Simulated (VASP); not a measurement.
# Si (Imma) in VASP: a series of runs, part 2 of 2

VASP 6.6.1.

## 3. Single point, PBE (strain +0.0075 x Voigt [0, 0, 0, 1, 0, 0])

INCAR

```
SYSTEM = Si
PREC = Accurate
ENCUT = 520
EDIFF = 1E-6
ISMEAR = 0
SIGMA = 0.05
LREAL = .False.
LASPH = .True.
NELM = 60
ALGO = Normal
ISIF = 2
LWAVE = .False.
LCHARG = .True.
GGA = PE
LELF = .True.
LVHAR = .True.
NBANDS = 11
```

KPOINTS

```
Automatic mesh
0
Gamma
  8 8 8
  0 0 0
```

POSCAR

```
Si
1.0
    0.0000000000      2.7451369966      2.7451369966
    2.7348811921      0.0102558045      2.7348811921
    2.7348811921      2.7348811921      0.0102558045
Si
2
Direct
    0.5000000000      0.5000000000      0.5000000000
    0.7500000000      0.7500000000      0.7500000000
```

Potentials or basis: VASP PAW PBE potentials, release 64 (Si).

The run is started by

```console
$ cat potpaw_PBE.64/Si/POTCAR > POTCAR
$ mpirun -np 1 vasp_std > vasp.out
```

OUTCAR:

```text
SYSTEM = Si
   PREC = Accurate
   ENCUT = 520
   EDIFF = 1E-6
   ISMEAR = 0
   LREAL = .False.
   LASPH = .True.
   NELM = 60
   ISIF = 2
   GGA = PE

 ion  position               nearest neighbor table
   1  0.500  0.500  0.500-   2 2.36   2 2.36   2 2.37   2 2.37
   2  0.750  0.750  0.750-   1 2.36   1 2.36   1 2.37   1 2.37

  LATTYP: Found a body centered orthorhombic cell.
 ALAT       =     3.8532021755
 B/A-ratio  =     1.0075282309
 C/A-ratio  =     1.4195368255

  Lattice vectors:

[... 526 lines left out ...]
------------------------ aborting loop because EDIFF is reached ----------------------------------------

  FORCE on cell =-STRESS in cart. coord.  units (eV):
  Direction    XX          YY          ZZ          XY          YZ          ZX
  --------------------------------------------------------------------------------------
  -------------------------------------------------------------------------------------
  Total       -0.0108225     -0.0102599     -0.0102599      0.0000000     -0.1898925      0.0000000
  in kB       -0.4238363     -0.4018053     -0.4018053      0.0000000     -7.4366790      0.0000000
  external PRESSURE =      -0.4091490 kB  Pullay stress =       0.0000000 kB

 VOLUME and BASIS-vectors are now :
 -----------------------------------------------------------------------------
  energy-cutoff  :      520.00
  volume of cell :       40.91
      direct lattice vectors                 reciprocal lattice vectors
     0.000000000  2.745136997  2.745136997    -0.182823298  0.182140272  0.182140272
     2.734881192  0.010255805  2.734881192     0.182823298 -0.183511466  0.183511466
     2.734881192  2.734881192  0.010255805     0.182823298  0.183511466 -0.183511466

 POSITION                                       TOTAL-FORCE (eV/Angst)
 -----------------------------------------------------------------------------------
      2.73488      2.74514      2.74514         0.067284      0.000000      0.000000
      4.10232      4.11771      4.11771        -0.067284     -0.000000     -0.000000
 -----------------------------------------------------------------------------------
    total drift:                                0.000000     -0.000000     -0.000000

  FREE ENERGIE OF THE ION-ELECTRON SYSTEM (eV)
  ---------------------------------------------------
  free  energy   TOTEN  =       -10.8453720285 eV

  energy  without entropy=      -10.8453720285  energy(sigma->0) =      -10.84537203
```

OSZICAR:

```text
N       E                     dE             d eps       ncg     rms          rms(c)
DAV:   1     0.826190701694E+01    0.82619E+01   -0.32876E+03  2090   0.592E+02
DAV:   2    -0.104740476792E+02   -0.18736E+02   -0.18112E+02  2839   0.852E+01
DAV:   3    -0.110100366222E+02   -0.53599E+00   -0.53495E+00  2671   0.130E+01
DAV:   4    -0.110140206468E+02   -0.39840E-02   -0.39836E-02  2496   0.140E+00
DAV:   5    -0.110140619636E+02   -0.41317E-04   -0.41316E-04  2647   0.133E-01    0.475E+00
DAV:   6    -0.108977627155E+02    0.11630E+00   -0.65272E-02  2377   0.105E+00    0.289E+00
DAV:   7    -0.108438456342E+02    0.53917E-01   -0.12801E-01  2408   0.158E+00    0.167E-01
DAV:   8    -0.108451330399E+02   -0.12874E-02   -0.57762E-03  2411   0.409E-01    0.798E-02
DAV:   9    -0.108453462026E+02   -0.21316E-03   -0.20731E-04  2661   0.874E-02    0.582E-02
DAV:  10    -0.108453711680E+02   -0.24965E-04   -0.21358E-05  2446   0.266E-02    0.502E-03
DAV:  11    -0.108453720285E+02   -0.86046E-06   -0.23360E-06  2592   0.797E-03
   1 F= -.10845372E+02 E0= -.10845372E+02  d E =-.822112E-18
```

stdout:

```text
POSCAR found type information on POSCAR Si
 POSCAR found :  1 types and       2 ions
 scaLAPACK will be used
 LDA part: xc-table for (Slater+PW92), standard interpolation
 POSCAR, INCAR and KPOINTS ok, starting setup
 FFT: planning ... GRIDC
 FFT: planning ... GRID_SOFT
 FFT: planning ... GRID
 WAVECAR not read
 entering main loop
```

It took 37 s on 1 thread of AMD EPYC 7R13 (Zen 3), shared host; peak memory 0.15 GiB.

Results:

```yaml
Free_energy: -10.8454 eV
Pressure: 0.0 GPa
Largest_force: 0.067 eV/Å
Band_gap_on_the_k_mesh: 0.64 eV, indirect (least direct gap 2.49 eV)
```

Forces in eV/Å, atoms in the order of the input:
```
Si   0.067  0.000  0.000
Si  -0.067  0.000  0.000
```

Stress tensor (GPa, compression positive):
```
-0.04  0.00  0.00
 0.00 -0.04 -0.74
 0.00 -0.74 -0.04
```

Caveat: the cell differs from its parent crystal (strain +0.0075 x Voigt [0, 0, 0, 1, 0, 0]). A k mesh can miss the band edges.

## 4. Single point, PBE (strain +0.0025 x Voigt [0, 0, 0, 1, 0, 0])

INCAR

```
PREC = Accurate
ENCUT = 520
EDIFF = 1E-7
ISMEAR = 0
SIGMA = 0.05
LREAL = False
LASPH = True
NELM = 80
ALGO = Normal
ISIF = 2
LWAVE = False
LCHARG = False
GGA = PE
NBANDS = 11
```

KPOINTS

```
regular mesh
0
Gamma
  8 8 8
```

POSCAR

```
Si
1.0
    0.0000000000      2.7382997936      2.7382997936
    2.7348811921      0.0034186015      2.7348811921
    2.7348811921      2.7348811921      0.0034186015
Si
2
Direct
    0.5000000000      0.5000000000      0.5000000000
    0.7500000000      0.7500000000      0.7500000000
```

The run is started by

```console
$ cat potpaw_PBE.64/Si/POTCAR > POTCAR
$ mpirun -np 1 vasp_std > vasp.out
```

It used 31 s of CPU time on 1 thread of AMD EPYC 7R13 Processor (Zen 3), with other jobs on the host.

Results (log left out):

```
Free energy            : -10.8460 eV
Pressure               : -0.1 GPa
Largest force          : 0.022 eV/Å
Band gap on the k mesh : 0.65 eV, indirect (least direct gap 2.53 eV)
```

Forces in eV/Å, atoms in the order of the input:
```
Si   0.022  0.000  0.000
Si  -0.022  0.000  0.000
```

Stress tensor (GPa, compression positive):
```
-0.05  0.00  0.00
 0.00 -0.05 -0.25
 0.00 -0.25 -0.05
```

Levels at points of the mesh, in eV from the valence-band top:
```
           k point  band 1  band 2  band 3  band 4  band 5  band 6  band 7  band 8  band 9
(0.00, 0.00, 0.00)  -11.81   -0.01    0.00    0.00    2.53    2.55    2.57    3.13    7.71
(0.50, 0.00, 0.00)   -9.54   -6.87   -1.18   -1.17    1.47    3.34    3.36    7.71   10.48
(0.00, 0.50, 0.00)   -9.53   -6.87   -1.19   -1.19    1.45    3.33    3.35    7.69   10.48
(0.50, 0.50, 0.00)   -7.75   -7.75   -2.80   -2.80    0.75    0.75    9.93    9.93   10.90
(0.00, 0.50, 0.50)   -7.76   -7.74   -2.81   -2.78    0.74    0.76    9.92    9.94   10.90
```

Caveat: the cell differs from its parent crystal (strain +0.0025 x Voigt [0, 0, 0, 1, 0, 0]). A k mesh can miss the band edges.

## 5. Overview

```csv
cell,gap on the mesh (eV),pressure (GPa),largest force (eV/Å)
"a = 3.892, b = 3.868, c = 3.868 Å, angles 59.6, 59.8, 59.8°, 2 atoms",0.63,0.0,0.11
"a = 3.882, b = 3.868, c = 3.868 Å, angles 59.8, 59.9, 59.9°, 2 atoms",0.64,0.0,0.07
"a = 3.873, b = 3.868, c = 3.868 Å, angles 59.9°, 2 atoms",0.65,-0.1,0.02
```

Alike in all rows: task single point; level PBE; potentials or basis VASP PAW PBE potentials, release 64 (Si); no spin polarisation; k mesh 8 × 8 × 8; cutoff (eV) 520; smearing gaussian 0.05 eV.

Total energies depend on the potentials used, so only differences within one code and one set of settings carry meaning.
